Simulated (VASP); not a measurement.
# SnPt (P6_3/mmc) in VASP: a series of runs

The runs below take SnPt through single point, with PBEsol.

Everything below comes from runs of VASP 6.6.1. Logs are shortened: lines on timing, memory, paths and dates and some standing lists are left out, and cuts for length are marked.

## 1. The cell of the first run

The structure is hexagonal, space group P6_3/mmc (No. 194). The conventional cell has a = 4.101 Å, b = 4.101 Å, c = 5.441 Å, α = 90.00°, β = 90.00°, γ = 120.00°. Within 3.7 Å of Sn (site symmetry -6m2) lie 6 Pt at 2.73 Å and 6 Sn at 3.61 Å. Within 3.6 Å of Pt (site symmetry -3m) lie 2 Pt at 2.72 Å and 6 Sn at 2.73 Å.

## 2. Single point, PBEsol

INCAR

```
PREC = Accurate ; ENCUT = 500
EDIFF = 1E-6 ; ISMEAR = 1
SIGMA = 0.05 ; LREAL = F
LASPH = T ; NELM = 120
ALGO = Normal ; ISIF = 2
LWAVE = F ; LCHARG = F
GGA = PS ; NBANDS = 32
GGA_COMPAT = F
```

KPOINTS

```
regular mesh
0
Gamma
  6 6 4
```

POSCAR

```
SnPt
1.0
    4.1014000000      0.0000000000      0.0000000000
   -2.0507000000      3.5519170000      0.0000000000
    0.0000000000      0.0000000000      5.4405000000
Sn Pt
2 2
Direct
    0.3333333333      0.6666666667      0.2500000000
    0.6666666667      0.3333333333      0.7500000000
    0.0000000000      0.0000000000      0.0000000000
    0.0000000000      0.0000000000      0.5000000000
```

Potentials or basis: VASP PAW PBE potentials, release 64 (Sn_d, Pt).

The run is started by

```
> cat potpaw_PBE.64/Sn_d/POTCAR potpaw_PBE.64/Pt/POTCAR > POTCAR
> mpirun -np 1 vasp_std > vasp.out
```

OUTCAR:

```text
PREC = Accurate
   ENCUT = 500
   EDIFF = 1E-6
   ISMEAR = 1
   LREAL = F
   LASPH = T
   NELM = 120
   ISIF = 2
   GGA = PS

 ion  position               nearest neighbor table
   1  0.333  0.667  0.250-   3 2.73   4 2.73   3 2.73   4 2.73   3 2.73   4 2.73   2 3.61   2 3.61
                             2 3.61   2 3.61   2 3.61   2 3.61
   2  0.667  0.333  0.750-   3 2.73   4 2.73   3 2.73   4 2.73   3 2.73   4 2.73   1 3.61   1 3.61
                             1 3.61   1 3.61   1 3.61   1 3.61
   3  0.000  0.000  0.000-   4 2.72   4 2.72   1 2.73   2 2.73   2 2.73   1 2.73   2 2.73   1 2.73

   4  0.000  0.000  0.500-   3 2.72   3 2.72   1 2.73   2 2.73   2 2.73   1 2.73   2 2.73   1 2.73

  LATTYP: Found a hexagonal cell.
 ALAT       =     4.1014000000
 C/A-ratio  =     1.3264982689

  Lattice vectors:

 A1 = (   4.1014000000,   0.0000000000,   0.0000000000)
 A2 = (  -2.0507000000,   3.5519170000,   0.0000000000)
 A3 = (   0.0000000000,   0.0000000000,   5.4405000000)

Analysis of symmetry for initial positions (statically):
=====================================================================
 Subroutine PRICEL returns:
 Original cell was already a primitive cell.

 Routine SETGRP: Setting up the symmetry group for a
 hexagonal supercell.

 Subroutine GETGRP returns: Found 24 space group operations
 (whereof 12 operations were pure point group operations)
 out of a pool of 24 trial point group operations.

The static configuration has the point symmetry D_3d.
 The point group associated with its full space group is D_6h.

Analysis of symmetry for dynamics (positions and initial velocities):
=====================================================================
 Subroutine PRICEL returns:
 Original cell was already a primitive cell.

 Routine SETGRP: Setting up the symmetry group for a
 hexagonal supercell.

 Subroutine GETGRP returns: Found 24 space group operations
 (whereof 12 operations were pure point group operations)
 out of a pool of 24 trial point group operations.

The dynamic configuration has the point symmetry D_3d.
 The point group associated with its full space group is D_6h.

 Subroutine INISYM returns: Found 24 space group operations
 (whereof 12 operations are pure point group operations),
 and found     1 'primitive' translations

----------------------------------------------------------------------------------------

                                     Primitive cell

  volume of cell :      79.2563

  direct lattice vectors                    reciprocal lattice vectors
     4.101400000  0.000000000  0.000000000     0.243819184  0.140769055  0.000000000
    -2.050700000  3.551917000  0.000000000     0.000000000  0.281538110  0.000000000
     0.000000000  0.000000000  5.440500000     0.000000000  0.000000000  0.183806635

  length of vectors
     4.101400000  4.101400354  5.440500000     0.281538135  0.281538110  0.183806635

  position of ions in fractional coordinates (direct lattice)
     0.333333333  0.666666667  0.250000000
     0.666666667  0.333333333  0.750000000
     0.000000000  0.000000000  0.000000000
     0.000000000  0.000000000  0.500000000

  ion indices of the primitive-cell ions
   primitive index   ion index
                 1           1
                 2           2
                 3           3
                 4           4

----------------------------------------------------------------------------------------

 KPOINTS: regular mesh

Automatic generation of k-mesh.
 Grid dimensions read from file:
 generate k-points for:    6    6    4

 Generating k-lattice:

  Cartesian coordinates                     Fractional coordinates (reciprocal lattice)
     0.040636531  0.023461509  0.000000000     0.166666667 -0.000000000  0.000000000
     0.000000000  0.046923018  0.000000000     0.000000000  0.166666667  0.000000000
     0.000000000  0.000000000  0.045951659     0.000000000  0.000000000  0.250000000

  Length of vectors
     0.046923022  0.046923018  0.045951659

  Shift w.r.t. Gamma in fractional coordinates (k-lattice)
     0.000000000  0.000000000  0.000000000

 Subroutine IBZKPT returns following result:
 ===========================================

 Found     21 irreducible k-points:

 Following reciprocal coordinates:
            Coordinates               Weight
  0.000000  0.000000  0.000000      1.000000
  0.166667  0.000000  0.000000      6.000000
  0.333333 -0.000000  0.000000      6.000000
  0.500000  0.000000  0.000000      3.000000
  0.166667  0.166667  0.000000      6.000000
  0.333333  0.166667  0.000000     12.000000
[... 13 lines left out ...]
  0.333333  0.166667  0.500000     12.000000
  0.333333  0.333333  0.500000      2.000000
   k-points           NKPTS =     21   k-points in BZ     NKDIM =     21   number of bands    NBANDS=     32
   number of dos      NEDOS =    301   number of ions     NIONS =      4
   total plane-waves  NPLWV =  36000
   dimension x,y,z NGX =    30 NGY =   30 NGZ =   40
   dimension x,y,z NGXF=    60 NGYF=   60 NGZF=   80
   ions per type =               2   2
   NGX,Y,Z   is equivalent  to a cutoff of  12.16, 12.16, 12.22 a.u.
   NGXF,Y,Z  is equivalent  to a cutoff of  24.32, 24.32, 24.45 a.u.
 SYSTEM =  unknown system
   PREC   = accura    normal or accurate (medium, high low for compatibility)
   ISTART =      0    job   : 0-new  1-cont  2-samecut
   ICHARG =      2    charge: 1-file 2-atom 10-const
   ISPIN  =      1    spin polarized calculation?
   LNONCOLLINEAR =      F non collinear calculations
   LSORBIT =      F    spin-orbit coupling
   LASPH  =      T    aspherical Exc in radial PAW
   ENCUT  =  500.0 eV  36.75 Ry    6.06 a.u.   7.48  7.48  9.92*2*pi/ulx,y,z
   NELM   =    120;   NELMIN=  2; NELMDL= -5     # of ELM steps
   EDIFF  = 0.1E-05   stopping-criterion for ELM
   LREAL  =      F    real-space projection
   EDIFFG = 0.1E-04   stopping-criterion for IOM
   NSW    =      0    number of steps for IOM
   IBRION =     -1    ionic relax: 0-MD 1-quasi-New 2-CG
   NFREE  =      0    steps in history (QN), initial steepest desc. (CG)
   ISIF   =      2    stress and relaxation
   ISYM   =      2    0-nonsym 1-usesym 2-fastsym
   POTIM  = 0.5000    time-step for ionic-motion
   TEBEG  =    0.0;   TEEND  =   0.0 temperature during run
   PSTRESS=    0.0 pullay stress
   NELECT =      48.0000    total number of electrons
   NUPDOWN=      -1.0000    fix difference up-down
   EMIN   =  10.00;   EMAX   =-10.00  energy-range for DOS
   EFERMI =   0.00;   METHOD = LEGACY
   ISMEAR =     1;   SIGMA  =   0.05  broadening in eV -4-tet -1-fermi 0-gaus
   EFERMI_NEDOS =   21; number of points for ismear=-14 and -15
   IALGO  =     38    algorithm
   IMIX   =      4    mixing-type and parameters
     AMIX     =   0.40;   BMIX     =  1.00
     AMIX_MAG =   1.60;   BMIX_MAG =  1.00
  volume/ion in A,a.u.               =      19.81       133.71
  Fermi-wavevector in a.u.,A,eV,Ry     =   1.385088  2.617437 26.102347  1.918468
  Thomas-Fermi vector in A             =   2.509531
   LORBIT       =      0    0 simple, 1 ext, 2 COOP (PROOUT), +10 PAW based schemes
   GGA     = PS    functional components
   LHFCALC =     F    Hartree Fock is set to
   AEXX    =    0.0000 exact exchange contribution
   IVDW    =     0    specifies the selected vdW correction
   LEPSILON=     F    determine dielectric tensor
   LRPA    =     F    only Hartree local field effects (RPA)
 non-spin polarized calculation
 Methfessel and Paxton  Order N= 1 SIGMA  =   0.05
  energy-cutoff  :      500.00
  volume of cell :       79.26
 maximum number of plane-waves:      2041
 NGX is ok and might be reduce to    30
   NGX = 15   NGY = 15   NGZ = 19

 number of electron      48.0000016 magnetization

 Free energy of the ion-electron system (eV)
  ---------------------------------------------------
  ext. energy  EPLUGINS =         0.00000000
  ---------------------------------------------------
  free energy    TOTEN  =       -24.75622952 eV

  energy without entropy =      -24.75448754  energy(sigma->0) =      -24.75564886

 E-fermi :   9.7671     XC(G=0): -11.8893

 val. band max:        9.7595022983   @ k =   0.1667   0.1667   0.5000
 cond. band min:       9.8061389676   @ k =   0.3333  -0.0000   0.0000
 fundamental gap:      0.0466366693
 Fermi energy:         9.7670755293

 k-point     1 :       0.0000    0.0000    0.0000
  band No.  band energies     occupation
      1     -11.6494      2.00000
      2     -11.6494      2.00000
      3     -11.5915      2.00000
      4     -11.5915      2.00000
      5     -11.5905      2.00000
      6     -11.5732      2.00000
[... 24 lines left out ...]
     31      16.5141      0.00000
     32      16.5141      0.00000

 k-point     2 :       0.1667    0.0000    0.0000
  band No.  band energies     occupation
      1     -11.6466      2.00000
      2     -11.6395      2.00000
      3     -11.6023      2.00000
      4     -11.5878      2.00000
      5     -11.5833      2.00000
      6     -11.5711      2.00000
[... 24 lines left out ...]
     31      16.6347      0.00000
     32      17.8120      0.00000

 k-point     3 :       0.3333   -0.0000    0.0000
  band No.  band energies     occupation
      1     -11.6406      2.00000
      2     -11.6349      2.00000
      3     -11.6170      2.00000
      4     -11.5843      2.00000
      5     -11.5766      2.00000
      6     -11.5667      2.00000
[... 24 lines left out ...]
     31      16.5381      0.00000
     32      16.5465      0.00000

 k-point     4 :       0.5000    0.0000    0.0000
  band No.  band energies     occupation
      1     -11.6439      2.00000
      2     -11.6374      2.00000
      3     -11.6258      2.00000
      4     -11.5751      2.00000
      5     -11.5711      2.00000
      6     -11.5582      2.00000
[... 549 lines left out ...]
     31      17.5845      0.00000
     32      17.5845      0.00000

 k-point    20 :       0.3333    0.1667    0.5000
  band No.  band energies     occupation
      1     -11.6244      2.00000
      2     -11.6244      2.00000
      3     -11.6065      2.00000
      4     -11.6065      2.00000
      5     -11.5785      2.00000
      6     -11.5785      2.00000
[... 24 lines left out ...]
     31      18.8174      0.00000
     32      18.8174      0.00000

 k-point    21 :       0.3333    0.3333    0.5000
  band No.  band energies     occupation
      1     -11.6200      2.00000
      2     -11.6200      2.00000
      3     -11.6057      2.00000
      4     -11.6057      2.00000
      5     -11.5690      2.00000
      6     -11.5690      2.00000
[... 24 lines left out ...]
     31      17.8730      0.00000
     32      17.8730      0.00000

------------------------ aborting loop because EDIFF is reached ----------------------------------------

  FORCE on cell =-STRESS in cart. coord.  units (eV):
  Direction    XX          YY          ZZ          XY          YZ          ZX
  --------------------------------------------------------------------------------------
  -------------------------------------------------------------------------------------
  Total        0.9585247      0.9585249      0.3002676      0.0000000      0.0000000      0.0000000
  in kB       19.3767147     19.3767192      6.0699528      0.0000000      0.0000000      0.0000000
  external PRESSURE =      14.9411289 kB  Pullay stress =       0.0000000 kB

 VOLUME and BASIS-vectors are now :
 -----------------------------------------------------------------------------
  energy-cutoff  :      500.00
  volume of cell :       79.26
      direct lattice vectors                 reciprocal lattice vectors
     4.101400000  0.000000000  0.000000000     0.243819184  0.140769055  0.000000000
    -2.050700000  3.551917000  0.000000000     0.000000000  0.281538110  0.000000000
     0.000000000  0.000000000  5.440500000     0.000000000  0.000000000  0.183806635

 POSITION                                       TOTAL-FORCE (eV/Angst)
 -----------------------------------------------------------------------------------
     -0.00000      2.36794      1.36013         0.000000      0.000000      0.000000
      2.05070      1.18397      4.08038        -0.000000      0.000000      0.000000
      0.00000      0.00000      0.00000        -0.000000      0.000000      0.000000
      0.00000      0.00000      2.72025        -0.000000      0.000000      0.000000
 -----------------------------------------------------------------------------------
    total drift:                                0.000000     -0.000000      0.000000

  FREE ENERGIE OF THE ION-ELECTRON SYSTEM (eV)
  ---------------------------------------------------
  free  energy   TOTEN  =       -24.7562295182 eV

  energy  without entropy=      -24.7544875365  energy(sigma->0) =      -24.75564886
```

Wall time 31 s (1 thread of Intel Xeon 8481C, shared host); peak memory 0.21 GiB.

What came out:

```yaml
Free_energy: -24.7562 eV
Pressure: 1.5 GPa
Band_gap_on_the_k_mesh: zero (bands 24 and 25 overlap by 4.13 eV)
```

Stress tensor (GPa, compression positive):
```
1.94 0.00 0.00
0.00 1.94 0.00
0.00 0.00 0.61
```

Levels at points of the mesh, in eV from the Fermi level:
```tsv
k point	band 21	band 22	band 23	band 24	band 25	band 26	band 27	band 28
(0.00, 0.00, 0.00)	-1.91	-1.91	1.27	1.83	1.83	3.83	4.87	5.39
(0.50, 0.00, 0.00)	-2.07	-1.98	-1.89	-1.80	-1.45	1.13	2.71	5.23
(0.00, 0.00, 0.50)	-3.37	-3.37	1.06	1.06	4.16	4.16	4.16	4.16
(0.50, 0.00, 0.50)	-2.95	-2.95	-2.57	-2.57	1.71	1.71	3.51	3.51
```

Caveat: the PAW data sets were made with another functional, which shifts forces and pressure a little; spin-orbit coupling is left out, which moves the levels of the heavy elements.

## 3. Single point, PBEsol

INCAR

```
ALGO     = Normal         # electronic algorithm
EDIFF    = 1E-6           # SCF threshold, eV
ENCUT    = 500            # plane-wave cutoff, eV
GGA      = PS             # functional
GGA_COMPAT= F            
ISIF     = 2              # what is computed and relaxed
ISMEAR   = 1              # smearing method
LASPH    = T              # aspherical terms in the spheres
LCHARG   = F              # write CHGCAR
LREAL    = F              # projectors in reciprocal space
LWAVE    = F              # write WAVECAR
NBANDS   = 32             # bands
NELM     = 120            # most SCF steps
PREC     = Accurate       # precision mode
SIGMA    = 0.05           # smearing width, eV
```

KPOINTS

```
k-points
0
Gamma
  3 3 2
```

POSCAR is that of step 2.

Potentials or basis: VASP PAW PBE potentials, release 64 (Sn_d, Pt).

The run is started by

```
> cat potpaw_PBE.64/Sn_d/POTCAR potpaw_PBE.64/Pt/POTCAR > POTCAR
> mpirun -np 1 vasp_std > vasp.out
```

OUTCAR:

```text
EDIFF = 1E-6
   ENCUT = 500
   GGA = PS
   ISIF = 2
   ISMEAR = 1
   LASPH = T
   LREAL = F
   NELM = 120
   PREC = Accurate

 ion  position               nearest neighbor table
   1  0.333  0.667  0.250-   3 2.73   4 2.73   3 2.73   4 2.73   3 2.73   4 2.73   2 3.61   2 3.61
                             2 3.61   2 3.61   2 3.61   2 3.61
   2  0.667  0.333  0.750-   3 2.73   4 2.73   3 2.73   4 2.73   3 2.73   4 2.73   1 3.61   1 3.61
[... 397 lines left out ...]
  Direction    XX          YY          ZZ          XY          YZ          ZX
  --------------------------------------------------------------------------------------
  -------------------------------------------------------------------------------------
  Total        2.2609140      2.2609146     -1.9389077      0.0000000      0.0000000      0.0000000
  in kB       45.7047019     45.7047124    -39.1952976      0.0000000      0.0000000      0.0000000
  external PRESSURE =      17.4047056 kB  Pullay stress =       0.0000000 kB

 VOLUME and BASIS-vectors are now :
 -----------------------------------------------------------------------------
  energy-cutoff  :      500.00
  volume of cell :       79.26
      direct lattice vectors                 reciprocal lattice vectors
     4.101400000  0.000000000  0.000000000     0.243819184  0.140769055  0.000000000
    -2.050700000  3.551917000  0.000000000     0.000000000  0.281538110  0.000000000
     0.000000000  0.000000000  5.440500000     0.000000000  0.000000000  0.183806635

 POSITION                                       TOTAL-FORCE (eV/Angst)
 -----------------------------------------------------------------------------------
     -0.00000      2.36794      1.36013        -0.000000     -0.000000      0.000000
      2.05070      1.18397      4.08038         0.000000      0.000000      0.000000
      0.00000      0.00000      0.00000         0.000000      0.000000      0.000000
      0.00000      0.00000      2.72025         0.000000      0.000000      0.000000
 -----------------------------------------------------------------------------------
    total drift:                                0.000000     -0.000000      0.000000

  FREE ENERGIE OF THE ION-ELECTRON SYSTEM (eV)
  ---------------------------------------------------
  free  energy   TOTEN  =       -24.9052061535 eV

  energy  without entropy=      -24.9061724711  energy(sigma->0) =      -24.90552826
```

OSZICAR:

```text
N       E                     dE             d eps       ncg     rms          rms(c)
DAV:   1     0.464607379173E+03    0.46461E+03   -0.22038E+04   440   0.215E+03
DAV:   2     0.336912151067E+02   -0.43092E+03   -0.40568E+03   392   0.589E+02
DAV:   3    -0.234705383420E+02   -0.57162E+02   -0.55667E+02   456   0.165E+02
DAV:   4    -0.256875754738E+02   -0.22170E+01   -0.22143E+01   432   0.345E+01
DAV:   5    -0.257544351989E+02   -0.66860E-01   -0.66857E-01   520   0.620E+00    0.127E+01
DAV:   6    -0.250544781302E+02    0.69996E+00   -0.19245E+00   416   0.936E+00    0.536E+00
DAV:   7    -0.249347331949E+02    0.11974E+00   -0.14148E-01   480   0.429E+00    0.276E+00
DAV:   8    -0.249060576034E+02    0.28676E-01   -0.59401E-02   488   0.185E+00    0.296E-01
DAV:   9    -0.249052429905E+02    0.81461E-03   -0.44807E-03   496   0.794E-01    0.135E-01
DAV:  10    -0.249052076933E+02    0.35297E-04   -0.55864E-04   488   0.229E-01    0.390E-02
DAV:  11    -0.249052059104E+02    0.17828E-05   -0.34363E-05   424   0.574E-02    0.121E-02
DAV:  12    -0.249052061535E+02   -0.24308E-06   -0.37659E-06   384   0.197E-02
   1 F= -.24905206E+02 E0= -.24905528E+02  d E =0.966318E-03
```

It took 15 s on 1 thread of Intel Xeon 8481C, shared host; peak memory 0.19 GiB.

What came out:

| Property | Result |
| --- | --- |
| Free energy | -24.9052 eV |
| Pressure | 1.7 GPa |
| Band gap on the k mesh | zero (bands 24 and 25 overlap by 2.89 eV) |

Stress tensor (GPa, compression positive):
```
 4.57  0.00  0.00
 0.00  4.57  0.00
 0.00  0.00 -3.92
```

Levels at points of the mesh, in eV from the Fermi level:
| k point | band 21 | band 22 | band 23 | band 24 | band 25 | band 26 | band 27 | band 28 |
| --- | --- | --- | --- | --- | --- | --- | --- | --- |
| (0.00, 0.00, 0.00) | -1.40 | -1.40 | 1.74 | 2.33 | 2.33 | 4.29 | 5.31 | 5.89 |
| (0.00, 0.00, 0.50) | -2.86 | -2.86 | 1.53 | 1.53 | 4.66 | 4.66 | 4.66 | 4.66 |

Caveat: the k points lie up to 0.59 Å⁻¹ apart, too coarse for converged energies and pressures of a metal; the PAW data sets were made with another functional, which shifts forces and pressure a little; spin-orbit coupling is left out, which moves the levels of the heavy elements.

The gap in the log of VASP goes by the Fermi energy; the results here count the filled bands.